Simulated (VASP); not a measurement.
# Ce (Fm-3m) in VASP: single point with PBE

Aim: the single point of Ce with PBE.

Everything below comes from runs of VASP 6.6.1. Logs are shortened: lines on timing, memory, paths and dates and some standing lists are left out, and cuts for length are marked.

### Step 1. Starting point

Symmetry: Fm-3m, No. 225, cubic system. Conventional cell: a = 4.775 Å, b = 4.775 Å, c = 4.775 Å, α = 90.00°, β = 90.00°, γ = 90.00°. Ce (site symmetry m-3m) is surrounded by 12 Ce at 3.38 Å.

### Step 2. Single point, PBE

File INCAR:

```
PREC = Accurate ; ENCUT = 520
EDIFF = 1E-6 ; ISMEAR = 1
SIGMA = 0.15 ; LREAL = False
LASPH = True ; NELM = 60
ALGO = Normal ; ISIF = 2
LWAVE = False ; LCHARG = False
GGA = PE ; NBANDS = 12
```

File KPOINTS:

```
Automatic mesh
0
Gamma
  16 16 16
```

File POSCAR:

```
Ce
1.0
    0.0000000000      2.3874580498      2.3874580498
    2.3874580498      0.0000000000      2.3874580498
    2.3874580498      2.3874580498      0.0000000000
Ce
1
Direct
    0.0000000000      0.0000000000      0.0000000000
```

Potentials or basis: VASP PAW PBE potentials, release 64 (Ce).

Started as:

```
$ cat potpaw_PBE.64/Ce/POTCAR > POTCAR
$ mpirun -np 1 vasp_std > vasp.out
```

OUTCAR:

```text
PREC = Accurate
   ENCUT = 520
   EDIFF = 1E-6
   ISMEAR = 1
   LREAL = False
   LASPH = True
   NELM = 60
   ISIF = 2
   GGA = PE

 ion  position               nearest neighbor table
   1  0.000  0.000  0.000-

  LATTYP: Found a face centered cubic cell.
 ALAT       =     4.7749160996

  Lattice vectors:

 A1 = (   0.0000000000,   2.3874580498,   2.3874580498)
 A2 = (   2.3874580498,   0.0000000000,   2.3874580498)
 A3 = (   2.3874580498,   2.3874580498,   0.0000000000)

Analysis of symmetry for initial positions (statically):
=====================================================================
 Subroutine PRICEL returns:
 Original cell was already a primitive cell.

 Routine SETGRP: Setting up the symmetry group for a
 face centered cubic supercell.

 Subroutine GETGRP returns: Found 48 space group operations
 (whereof 48 operations were pure point group operations)
 out of a pool of 48 trial point group operations.

The static configuration has the point symmetry O_h .

Analysis of symmetry for dynamics (positions and initial velocities):
=====================================================================
 Subroutine PRICEL returns:
 Original cell was already a primitive cell.

 Routine SETGRP: Setting up the symmetry group for a
 face centered cubic supercell.

 Subroutine GETGRP returns: Found 48 space group operations
 (whereof 48 operations were pure point group operations)
 out of a pool of 48 trial point group operations.

The dynamic configuration has the point symmetry O_h .

 Subroutine INISYM returns: Found 48 space group operations
 (whereof 48 operations are pure point group operations),
 and found     1 'primitive' translations

----------------------------------------------------------------------------------------

                                     Primitive cell

  volume of cell :      27.2168

  direct lattice vectors                    reciprocal lattice vectors
     0.000000000  2.387458050  2.387458050    -0.209427764  0.209427764  0.209427764
     2.387458050  0.000000000  2.387458050     0.209427764 -0.209427764  0.209427764
     2.387458050  2.387458050  0.000000000     0.209427764  0.209427764 -0.209427764

  length of vectors
     3.376375554  3.376375554  3.376375554     0.362739527  0.362739527  0.362739527

  position of ions in fractional coordinates (direct lattice)
     0.000000000  0.000000000  0.000000000

  ion indices of the primitive-cell ions
   primitive index   ion index
                 1           1

----------------------------------------------------------------------------------------

 KPOINTS: Automatic mesh

Automatic generation of k-mesh.
 Grid dimensions read from file:
 generate k-points for:   16   16   16

 Generating k-lattice:

  Cartesian coordinates                     Fractional coordinates (reciprocal lattice)
    -0.013089235  0.013089235  0.013089235     0.062500000  0.000000000  0.000000000
     0.013089235 -0.013089235  0.013089235     0.000000000  0.062500000  0.000000000
     0.013089235  0.013089235 -0.013089235     0.000000000  0.000000000  0.062500000

  Length of vectors
     0.022671220  0.022671220  0.022671220

  Shift w.r.t. Gamma in fractional coordinates (k-lattice)
     0.000000000  0.000000000  0.000000000

 Subroutine IBZKPT returns following result:
 ===========================================

 Found    145 irreducible k-points:

 Following reciprocal coordinates:
            Coordinates               Weight
  0.000000  0.000000  0.000000      1.000000
  0.062500  0.000000  0.000000      8.000000
  0.125000  0.000000  0.000000      8.000000
  0.187500  0.000000  0.000000      8.000000
  0.250000  0.000000  0.000000      8.000000
  0.312500  0.000000  0.000000      8.000000
[... 16 lines left out ...]
 -0.125000  0.062500  0.000000     24.000000
 -0.062500  0.062500  0.000000     12.000000
 [... further k-points ...]
   k-points           NKPTS =    145   k-points in BZ     NKDIM =    145   number of bands    NBANDS=     12
   number of dos      NEDOS =    301   number of ions     NIONS =      1
   total plane-waves  NPLWV =  21952
   dimension x,y,z NGX =    28 NGY =   28 NGZ =   28
   dimension x,y,z NGXF=    56 NGYF=   56 NGZF=   56
   ions per type =               1
   NGX,Y,Z   is equivalent  to a cutoff of  13.79, 13.79, 13.79 a.u.
   NGXF,Y,Z  is equivalent  to a cutoff of  27.57, 27.57, 27.57 a.u.
 SYSTEM =  unknown system
   PREC   = accura    normal or accurate (medium, high low for compatibility)
   ISTART =      0    job   : 0-new  1-cont  2-samecut
   ICHARG =      2    charge: 1-file 2-atom 10-const
   ISPIN  =      1    spin polarized calculation?
   LNONCOLLINEAR =      F non collinear calculations
   LSORBIT =      F    spin-orbit coupling
   LASPH  =      T    aspherical Exc in radial PAW
   ENCUT  =  520.0 eV  38.22 Ry    6.18 a.u.   6.28  6.28  6.28*2*pi/ulx,y,z
   NELM   =     60;   NELMIN=  2; NELMDL= -5     # of ELM steps
   EDIFF  = 0.1E-05   stopping-criterion for ELM
   LREAL  =      F    real-space projection
   EDIFFG = 0.1E-04   stopping-criterion for IOM
   NSW    =      0    number of steps for IOM
   IBRION =     -1    ionic relax: 0-MD 1-quasi-New 2-CG
   NFREE  =      0    steps in history (QN), initial steepest desc. (CG)
   ISIF   =      2    stress and relaxation
   ISYM   =      2    0-nonsym 1-usesym 2-fastsym
   POTIM  = 0.5000    time-step for ionic-motion
   TEBEG  =    0.0;   TEEND  =   0.0 temperature during run
   PSTRESS=    0.0 pullay stress
   NELECT =      12.0000    total number of electrons
   NUPDOWN=      -1.0000    fix difference up-down
   EMIN   =  10.00;   EMAX   =-10.00  energy-range for DOS
   EFERMI =   0.00;   METHOD = LEGACY
   ISMEAR =     1;   SIGMA  =   0.15  broadening in eV -4-tet -1-fermi 0-gaus
   EFERMI_NEDOS =   21; number of points for ismear=-14 and -15
   IALGO  =     38    algorithm
   IMIX   =      4    mixing-type and parameters
     AMIX     =   0.40;   BMIX     =  1.00
     AMIX_MAG =   1.60;   BMIX_MAG =  1.00
  volume/ion in A,a.u.               =      27.22       183.67
  Fermi-wavevector in a.u.,A,eV,Ry     =   1.246014  2.354625 21.123728  1.552550
  Thomas-Fermi vector in A             =   2.380210
   LORBIT       =      0    0 simple, 1 ext, 2 COOP (PROOUT), +10 PAW based schemes
   GGA     = PE    functional components
   LHFCALC =     F    Hartree Fock is set to
   AEXX    =    0.0000 exact exchange contribution
   IVDW    =     0    specifies the selected vdW correction
   LEPSILON=     F    determine dielectric tensor
   LRPA    =     F    only Hartree local field effects (RPA)
 non-spin polarized calculation
 Methfessel and Paxton  Order N= 1 SIGMA  =   0.15
  energy-cutoff  :      520.00
  volume of cell :       27.22
 maximum number of plane-waves:       754
 NGX is ok and might be reduce to    28
   NGX = 13   NGY = 13   NGZ = 13

 number of electron      12.0000000 magnetization

 Free energy of the ion-electron system (eV)
  ---------------------------------------------------
  ext. energy  EPLUGINS =         0.00000000
  ---------------------------------------------------
  free energy    TOTEN  =        -5.92827159 eV

  energy without entropy =       -5.93122800  energy(sigma->0) =       -5.92925706

 E-fermi :   9.1304     XC(G=0): -11.1528

 val. band max:        9.1289115087   @ k =  -0.2500   0.0625   0.0000
 cond. band min:       9.1310486336   @ k =   0.3125   0.0625   0.0000
 fundamental gap:      0.0021371249
 Fermi energy:         9.1304000690

 k-point     1 :       0.0000    0.0000    0.0000
  band No.  band energies     occupation
      1     -25.6300      2.00000
      2      -6.9162      2.00000
      3      -6.9162      2.00000
      4      -6.9162      2.00000
      5       6.1587      2.00000
      6       8.9189      2.06282
      7       9.4790     -0.00490
      8       9.4790     -0.00490
      9       9.4790     -0.00490
     10      10.2024     -0.00000
     11      10.2024     -0.00000
     12      10.2024     -0.00000

 k-point     2 :       0.0625    0.0000    0.0000
  band No.  band energies     occupation
      1     -25.6130      2.00000
      2      -7.0386      2.00000
      3      -6.9297      2.00000
      4      -6.9297      2.00000
      5       6.3302      2.00000
      6       8.8737      2.03611
      7       9.4645     -0.00717
      8       9.4855     -0.00411
      9       9.4855     -0.00411
     10      10.1035     -0.00000
     11      10.1035     -0.00000
     12      10.2032     -0.00000

 k-point     3 :       0.1250    0.0000    0.0000
  band No.  band energies     occupation
      1     -25.5640      2.00000
      2      -7.3738      2.00000
      3      -6.9677      2.00000
      4      -6.9677      2.00000
      5       6.7769      2.00000
      6       8.7817      2.00489
      7       9.4222     -0.01899
      8       9.5049     -0.00235
      9       9.5049     -0.00235
     10       9.9473     -0.00000
     11       9.9473     -0.00000
     12      10.2056     -0.00000

 k-point     4 :       0.1875    0.0000    0.0000
  band No.  band energies     occupation
      1     -25.4893      2.00000
      2      -7.8448      2.00000
      3      -7.0237      2.00000
      4      -7.0237      2.00000
      5       7.2600      2.00000
      6       8.8047      2.00885
      7       9.3576     -0.05398
      8       9.5372     -0.00085
      9       9.5372     -0.00085
     10       9.8237     -0.00000
     11       9.8237     -0.00000
     12      10.2091     -0.00000

 k-point     5 :       0.2500    0.0000    0.0000
  band No.  band energies     occupation
      1     -25.3996      2.00000
      2      -8.3624      2.00000
      3      -7.0887      2.00000
      4      -7.0887      2.00000
      5       7.4334      2.00000
      6       9.1070      1.26070
      7       9.3028     -0.06899
      8       9.5762     -0.00022
      9       9.5762     -0.00022
     10       9.7501     -0.00000
     11       9.7501     -0.00000
     12      10.2133     -0.00000
[... 228 lines left out ...]
      1     -25.3571      2.00000
      2      -8.5309      2.00000
      3      -7.2339      2.00000
      4      -7.0763      2.00000
      5       7.5689      2.00000
      6       9.1289      1.01680
      7       9.2693     -0.03137
      8       9.5757     -0.00022
      9       9.6434     -0.00001
     10       9.7191     -0.00000
     11       9.7686     -0.00000
     12      10.1778     -0.00000

 k-point    22 :      -0.1875    0.0625    0.0000
  band No.  band energies     occupation
      1     -25.4480      2.00000
      2      -8.0355      2.00000
      3      -7.1591      2.00000
      4      -7.0111      2.00000
      5       7.5110      2.00000
      6       8.8126      2.01070
      7       9.2931     -0.06369
      8       9.5404     -0.00077
      9       9.5902     -0.00013
     10       9.7718     -0.00000
     11       9.8119     -0.00000
     12      10.1792     -0.00000

 k-point    23 :      -0.1250    0.0625    0.0000
  band No.  band energies     occupation
      1     -25.5277      2.00000
      2      -7.5638      2.00000
      3      -7.0785      2.00000
      4      -6.9597      2.00000
      5       7.0900      2.00000
      6       8.7169      2.00068
      7       9.3732     -0.04442
      8       9.5081     -0.00213
      9       9.5450     -0.00066
     10       9.8775     -0.00000
     11       9.8975     -0.00000
     12      10.1807     -0.00000

 k-point    24 :      -0.0625    0.0625    0.0000
  band No.  band energies     occupation
      1     -25.5853      2.00000
      2      -7.2057      2.00000
      3      -6.9976      2.00000
      4      -6.9309      2.00000
      5       6.5982      2.00000
      6       8.8054      2.00899
      7       9.4327     -0.01521
      8       9.4898     -0.00364
      9       9.5097     -0.00203
     10      10.0083     -0.00000
     11      10.0106     -0.00000
     12      10.1882     -0.00000

 [... further k-points ...]

------------------------ aborting loop because EDIFF is reached ----------------------------------------

  FORCE on cell =-STRESS in cart. coord.  units (eV):
  Direction    XX          YY          ZZ          XY          YZ          ZX
  --------------------------------------------------------------------------------------
  -------------------------------------------------------------------------------------
  Total       -0.2144933     -0.2144933     -0.2144933      0.0000000      0.0000000     -0.0000000
  in kB      -12.6266214    -12.6266214    -12.6266214      0.0000000      0.0000000     -0.0000000
  external PRESSURE =     -12.6266214 kB  Pullay stress =       0.0000000 kB

 VOLUME and BASIS-vectors are now :
 -----------------------------------------------------------------------------
  energy-cutoff  :      520.00
  volume of cell :       27.22
      direct lattice vectors                 reciprocal lattice vectors
     0.000000000  2.387458050  2.387458050    -0.209427764  0.209427764  0.209427764
     2.387458050  0.000000000  2.387458050     0.209427764 -0.209427764  0.209427764
     2.387458050  2.387458050  0.000000000     0.209427764  0.209427764 -0.209427764

 POSITION                                       TOTAL-FORCE (eV/Angst)
 -----------------------------------------------------------------------------------
      0.00000      0.00000      0.00000         0.000000      0.000000      0.000000
 -----------------------------------------------------------------------------------
    total drift:                                0.000000     -0.000000     -0.000000

  FREE ENERGIE OF THE ION-ELECTRON SYSTEM (eV)
  ---------------------------------------------------
  free  energy   TOTEN  =        -5.9282715877 eV

  energy  without entropy=       -5.9312279952  energy(sigma->0) =       -5.92925706
```

Run time: 57 s. Hardware: 1 thread of Intel Xeon Platinum 8259CL at 2.50GHz (Skylake/Cascade Lake), shared host; peak memory 0.21 GiB.

What came out:

```
Free energy            : -5.9283 eV
Pressure               : -1.3 GPa
Band gap on the k mesh : none (metal or under the smearing width)
```

Levels at points of the mesh, in eV from the Fermi level:
```
           k point  band 3  band 4  band 5  band 6  band 7  band 8  band 9  band 10
(0.00, 0.00, 0.00)  -16.05  -16.05   -2.97   -0.21    0.35    0.35    0.35     1.07
(0.50, 0.00, 0.00)  -16.38  -16.38   -2.05   -0.12    0.43    0.43    0.68     0.89
(0.50, 0.50, 0.00)  -17.00  -17.00   -2.77   -2.12    0.48    0.57    0.57     0.63
```
